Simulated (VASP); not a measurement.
# Cs2TlCuBr6 (Fm-3m) in VASP: single point with PBEsol

Aim: the single point of Cs2TlCuBr6 with PBEsol.

Everything below comes from runs of VASP 6.6.1. Logs are shortened: lines on timing, memory, paths and dates and some standing lists are left out, and cuts for length are marked.

## Step 1: The cell of the first run

It takes space group Fm-3m (No. 225, cubic). Conventional cell: a = 11.075 Å, b = 11.075 Å, c = 11.075 Å, α = 90.00°, β = 90.00°, γ = 90.00°. Within 5.1 Å of Cs (site symmetry -43m) lie 12 Br at 3.92 Å and 4 Cu at 4.80 Å and 4 Tl at 4.80 Å. Within 3.8 Å of Tl (site symmetry m-3m) lie 6 Br at 2.91 Å. Within 3.5 Å of Cu (site symmetry m-3m) lie 6 Br at 2.62 Å. Br (site symmetry 4mm) has 1 Cu at 2.62 Å and 1 Tl at 2.91 Å within 3.5 Å.

## Step 2: Single point, PBEsol

INCAR reads:

```
SYSTEM = Cs2TlCuBr6
ALGO = Normal ; EDIFF = 1E-7
ENCUT = 520 ; GGA = PS
ISIF = 2 ; ISMEAR = 1
LASPH = .TRUE. ; LCHARG = .FALSE.
LREAL = .FALSE. ; LWAVE = .FALSE.
NBANDS = 53 ; NELM = 60
PREC = Accurate ; SIGMA = 0.2
```

KPOINTS reads:

```
k-points
0
G
  3 3 3
  0 0 0
```

POSCAR reads:

```
Cs2TlCuBr6
1.0
    0.0000000000      5.5375170000      5.5375170000
    5.5375170000      0.0000000000      5.5375170000
    5.5375170000      5.5375170000      0.0000000000
Cs Tl Cu Br
2 1 1 6
Direct
    0.7500000000      0.7500000000      0.7500000000
    0.2500000000      0.2500000000      0.2500000000
    0.0000000000      0.0000000000      0.0000000000
    0.5000000000      0.5000000000      0.5000000000
    0.7368600000      0.2631400000      0.2631400000
    0.2631400000      0.2631400000      0.7368600000
    0.2631400000      0.7368600000      0.7368600000
    0.2631400000      0.7368600000      0.2631400000
    0.7368600000      0.2631400000      0.7368600000
    0.7368600000      0.7368600000      0.2631400000
```

Potentials or basis: VASP PAW PBE potentials, release 64 (Cs_sv, Tl_d, Cu, Br).

Run with:

```console
$ cat potpaw_PBE.64/Cs_sv/POTCAR potpaw_PBE.64/Tl_d/POTCAR potpaw_PBE.64/Cu/POTCAR potpaw_PBE.64/Br/POTCAR > POTCAR
$ mpirun -np 1 vasp_std > vasp.out
```

OUTCAR:

```text
SYSTEM = Cs2TlCuBr6
   EDIFF = 1E-7
   ENCUT = 520
   GGA = PS
   ISIF = 2
   ISMEAR = 1
   LASPH = .TRUE.
   LREAL = .FALSE.
   NELM = 60
   PREC = Accurate

 ion  position               nearest neighbor table
   1  0.750  0.750  0.750-
   2  0.250  0.250  0.250-
   3  0.000  0.000  0.000-   5 2.91   6 2.91   7 2.91   8 2.91   9 2.91  10 2.91
   4  0.500  0.500  0.500-   5 2.62   6 2.62   7 2.62   8 2.62   9 2.62  10 2.62
   5  0.737  0.263  0.263-   4 2.62   3 2.91
   6  0.263  0.263  0.737-   4 2.62   3 2.91
   7  0.263  0.737  0.737-   4 2.62   3 2.91
   8  0.263  0.737  0.263-   4 2.62   3 2.91
   9  0.737  0.263  0.737-   4 2.62   3 2.91
  10  0.737  0.737  0.263-   4 2.62   3 2.91

  LATTYP: Found a face centered cubic cell.
 ALAT       =    11.0750340000

  Lattice vectors:

 A1 = (   0.0000000000,   5.5375170000,   5.5375170000)
 A2 = (   5.5375170000,   0.0000000000,   5.5375170000)
 A3 = (   5.5375170000,   5.5375170000,   0.0000000000)

Analysis of symmetry for initial positions (statically):
=====================================================================
 Subroutine PRICEL returns:
 Original cell was already a primitive cell.

 Routine SETGRP: Setting up the symmetry group for a
 face centered cubic supercell.

 Subroutine GETGRP returns: Found 48 space group operations
 (whereof 48 operations were pure point group operations)
 out of a pool of 48 trial point group operations.

The static configuration has the point symmetry O_h .

Analysis of symmetry for dynamics (positions and initial velocities):
=====================================================================
 Subroutine PRICEL returns:
 Original cell was already a primitive cell.

 Routine SETGRP: Setting up the symmetry group for a
 face centered cubic supercell.

 Subroutine GETGRP returns: Found 48 space group operations
 (whereof 48 operations were pure point group operations)
 out of a pool of 48 trial point group operations.

The dynamic configuration has the point symmetry O_h .

 Subroutine INISYM returns: Found 48 space group operations
 (whereof 48 operations are pure point group operations),
 and found     1 'primitive' translations

----------------------------------------------------------------------------------------

                                     Primitive cell

  volume of cell :     339.6059

  direct lattice vectors                    reciprocal lattice vectors
     0.000000000  5.537517000  5.537517000    -0.090293177  0.090293177  0.090293177
     5.537517000  0.000000000  5.537517000     0.090293177 -0.090293177  0.090293177
     5.537517000  5.537517000  0.000000000     0.090293177  0.090293177 -0.090293177

  length of vectors
     7.831231643  7.831231643  7.831231643     0.156392369  0.156392369  0.156392369

  position of ions in fractional coordinates (direct lattice)
     0.750000000  0.750000000  0.750000000
     0.250000000  0.250000000  0.250000000
     0.000000000  0.000000000  0.000000000
     0.500000000  0.500000000  0.500000000
     0.736860000  0.263140000  0.263140000
     0.263140000  0.263140000  0.736860000
     0.263140000  0.736860000  0.736860000
     0.263140000  0.736860000  0.263140000
     0.736860000  0.263140000  0.736860000
     0.736860000  0.736860000  0.263140000

  ion indices of the primitive-cell ions
   primitive index   ion index
                 1           1
                 2           2
                 3           3
                 4           4
                 5           5
                 6           6
                 7           7
                 8           8
                 9           9
                10          10

----------------------------------------------------------------------------------------

 KPOINTS: k-points

Automatic generation of k-mesh.
 Grid dimensions read from file:
 generate k-points for:    3    3    3

 Generating k-lattice:

  Cartesian coordinates                     Fractional coordinates (reciprocal lattice)
    -0.030097726  0.030097726  0.030097726     0.333333333  0.000000000  0.000000000
     0.030097726 -0.030097726  0.030097726     0.000000000  0.333333333  0.000000000
     0.030097726  0.030097726 -0.030097726     0.000000000  0.000000000  0.333333333

  Length of vectors
     0.052130790  0.052130790  0.052130790

  Shift w.r.t. Gamma in fractional coordinates (k-lattice)
     0.000000000  0.000000000  0.000000000

 Subroutine IBZKPT returns following result:
 ===========================================

 Found      4 irreducible k-points:

 Following reciprocal coordinates:
            Coordinates               Weight
  0.000000  0.000000  0.000000      1.000000
  0.333333  0.000000  0.000000      8.000000
  0.333333  0.333333  0.000000      6.000000
 -0.333333  0.333333  0.000000     12.000000
   k-points           NKPTS =      4   k-points in BZ     NKDIM =      4   number of bands    NBANDS=     53
   number of dos      NEDOS =    301   number of ions     NIONS =     10
   total plane-waves  NPLWV = 216000
   dimension x,y,z NGX =    60 NGY =   60 NGZ =   60
   dimension x,y,z NGXF=   120 NGYF=  120 NGZF=  120
   ions per type =               2   1   1   6
   NGX,Y,Z   is equivalent  to a cutoff of  12.74, 12.74, 12.74 a.u.
   NGXF,Y,Z  is equivalent  to a cutoff of  25.47, 25.47, 25.47 a.u.
 SYSTEM =  Cs2TlCuBr6
   PREC   = accura    normal or accurate (medium, high low for compatibility)
   ISTART =      0    job   : 0-new  1-cont  2-samecut
   ICHARG =      2    charge: 1-file 2-atom 10-const
   ISPIN  =      1    spin polarized calculation?
   LNONCOLLINEAR =      F non collinear calculations
   LSORBIT =      F    spin-orbit coupling
   LASPH  =      T    aspherical Exc in radial PAW
   ENCUT  =  520.0 eV  38.22 Ry    6.18 a.u.  14.56 14.56 14.56*2*pi/ulx,y,z
   NELM   =     60;   NELMIN=  2; NELMDL= -5     # of ELM steps
   EDIFF  = 0.1E-06   stopping-criterion for ELM
   LREAL  =      F    real-space projection
   EDIFFG = 0.1E-05   stopping-criterion for IOM
   NSW    =      0    number of steps for IOM
   IBRION =     -1    ionic relax: 0-MD 1-quasi-New 2-CG
   NFREE  =      0    steps in history (QN), initial steepest desc. (CG)
   ISIF   =      2    stress and relaxation
   ISYM   =      2    0-nonsym 1-usesym 2-fastsym
   POTIM  = 0.5000    time-step for ionic-motion
   TEBEG  =    0.0;   TEEND  =   0.0 temperature during run
   PSTRESS=    0.0 pullay stress
   NELECT =      84.0000    total number of electrons
   NUPDOWN=      -1.0000    fix difference up-down
   EMIN   =  10.00;   EMAX   =-10.00  energy-range for DOS
   EFERMI =   0.00;   METHOD = LEGACY
   ISMEAR =     1;   SIGMA  =   0.20  broadening in eV -4-tet -1-fermi 0-gaus
   EFERMI_NEDOS =   21; number of points for ismear=-14 and -15
   IALGO  =     38    algorithm
   IMIX   =      4    mixing-type and parameters
     AMIX     =   0.40;   BMIX     =  1.00
     AMIX_MAG =   1.60;   BMIX_MAG =  1.00
  volume/ion in A,a.u.               =      33.96       229.18
  Fermi-wavevector in a.u.,A,eV,Ry     =   1.027644  1.941966 14.368473  1.056053
  Thomas-Fermi vector in A             =   2.161600
   LORBIT       =      0    0 simple, 1 ext, 2 COOP (PROOUT), +10 PAW based schemes
   GGA     = PS    functional components
   LHFCALC =     F    Hartree Fock is set to
   AEXX    =    0.0000 exact exchange contribution
   IVDW    =     0    specifies the selected vdW correction
   LEPSILON=     F    determine dielectric tensor
   LRPA    =     F    only Hartree local field effects (RPA)
 non-spin polarized calculation
 Methfessel and Paxton  Order N= 1 SIGMA  =   0.20
  energy-cutoff  :      520.00
  volume of cell :      339.61
 maximum number of plane-waves:      9257
 NGX is ok and might be reduce to    60
   NGX = 29   NGY = 29   NGZ = 29

 number of electron      83.9999986 magnetization

 Free energy of the ion-electron system (eV)
  ---------------------------------------------------
  ext. energy  EPLUGINS =         0.00000000
  ---------------------------------------------------
  free energy    TOTEN  =       -30.04283418 eV

  energy without entropy =      -30.05179164  energy(sigma->0) =      -30.04582000

 E-fermi :   0.5119     XC(G=0):  -8.4433

 val. band max:        0.4689459175   @ k =   0.3333   0.0000   0.0000
 cond. band min:       0.6329866723   @ k =   0.3333   0.3333   0.0000
 fundamental gap:      0.1640407548
 Fermi energy:         0.5118878678

 k-point     1 :       0.0000    0.0000    0.0000
  band No.  band energies     occupation
      1     -19.4905      2.00000
      2     -19.4820      2.00000
      3     -13.5050      2.00000
      4     -13.0562      2.00000
      5     -13.0562      2.00000
      6     -13.0562      2.00000
[... 45 lines left out ...]
     52       6.6000      0.00000
     53       6.6000      0.00000

 k-point     2 :       0.3333    0.0000    0.0000
  band No.  band energies     occupation
      1     -19.4880      2.00000
      2     -19.4837      2.00000
      3     -13.4187      2.00000
      4     -13.1728      2.00000
      5     -13.0743      2.00000
      6     -13.0743      2.00000
[... 45 lines left out ...]
     52       7.2259      0.00000
     53       7.2291      0.00000

 k-point     3 :       0.3333    0.3333    0.0000
  band No.  band energies     occupation
      1     -19.4879      2.00000
      2     -19.4836      2.00000
      3     -13.4207      2.00000
      4     -13.1351      2.00000
      5     -13.0635      2.00000
      6     -13.0635      2.00000
[... 45 lines left out ...]
     52       7.3148      0.00000
     53       7.5857      0.00000

 k-point     4 :      -0.3333    0.3333    0.0000
  band No.  band energies     occupation
      1     -19.4856      2.00000
      2     -19.4856      2.00000
      3     -13.3675      2.00000
      4     -13.2067      2.00000
      5     -13.0774      2.00000
      6     -13.0628      2.00000
[... 45 lines left out ...]
     52       7.3075      0.00000
     53       7.5031      0.00000

------------------------ aborting loop because EDIFF is reached ----------------------------------------

  FORCE on cell =-STRESS in cart. coord.  units (eV):
  Direction    XX          YY          ZZ          XY          YZ          ZX
  --------------------------------------------------------------------------------------
  -------------------------------------------------------------------------------------
  Total       -3.9434677     -3.9434677     -3.9434677      0.0000000      0.0000000      0.0000000
  in kB      -18.6043137    -18.6043137    -18.6043137      0.0000000      0.0000000      0.0000000
  external PRESSURE =     -18.6043137 kB  Pullay stress =       0.0000000 kB

 VOLUME and BASIS-vectors are now :
 -----------------------------------------------------------------------------
  energy-cutoff  :      520.00
  volume of cell :      339.61
      direct lattice vectors                 reciprocal lattice vectors
     0.000000000  5.537517000  5.537517000    -0.090293177  0.090293177  0.090293177
     5.537517000  0.000000000  5.537517000     0.090293177 -0.090293177  0.090293177
     5.537517000  5.537517000  0.000000000     0.090293177  0.090293177 -0.090293177

 POSITION                                       TOTAL-FORCE (eV/Angst)
 -----------------------------------------------------------------------------------
      8.30628      8.30628      8.30628         0.000000     -0.000000     -0.000000
      2.76876      2.76876      2.76876         0.000000     -0.000000      0.000000
      0.00000      0.00000      0.00000         0.000000      0.000000     -0.000000
      5.53752      5.53752      5.53752         0.000000      0.000000      0.000000
      2.91428      5.53752      5.53752         0.172962      0.000000      0.000000
      5.53752      5.53752      2.91428         0.000000      0.000000      0.172962
      8.16075      5.53752      5.53752        -0.172962      0.000000      0.000000
      5.53752      2.91428      5.53752         0.000000      0.172962      0.000000
      5.53752      8.16075      5.53752         0.000000     -0.172962      0.000000
      5.53752      5.53752      8.16075         0.000000      0.000000     -0.172962
 -----------------------------------------------------------------------------------
    total drift:                               -0.000000     -0.000000      0.000000

  FREE ENERGIE OF THE ION-ELECTRON SYSTEM (eV)
  ---------------------------------------------------
  free  energy   TOTEN  =       -30.0428341850 eV

  energy  without entropy=      -30.0517916410  energy(sigma->0) =      -30.04582000
```

It took 4.5 min on 1 thread of Intel Xeon 8259CL, shared host; peak memory 0.54 GiB.

Results:

- Free energy: -30.0428 eV
- Pressure: -1.9 GPa
- Largest force: 0.173 eV/Å
- Band gap on the k mesh: zero (bands 42 and 43 overlap by 0.17 eV)

Forces in eV/Å, atoms in the order of the input:
```
Cs   0.000  0.000  0.000
Cs   0.000  0.000  0.000
Tl   0.000  0.000  0.000
Cu   0.000  0.000  0.000
Br   0.173  0.000  0.000
Br   0.000  0.000  0.173
Br  -0.173  0.000  0.000
Br   0.000  0.173  0.000
Br   0.000 -0.173  0.000
Br   0.000  0.000 -0.173
```

Caveat: the PAW data sets were made with another functional, which shifts forces and pressure a little; spin-orbit coupling is left out, which moves the levels of the heavy elements.
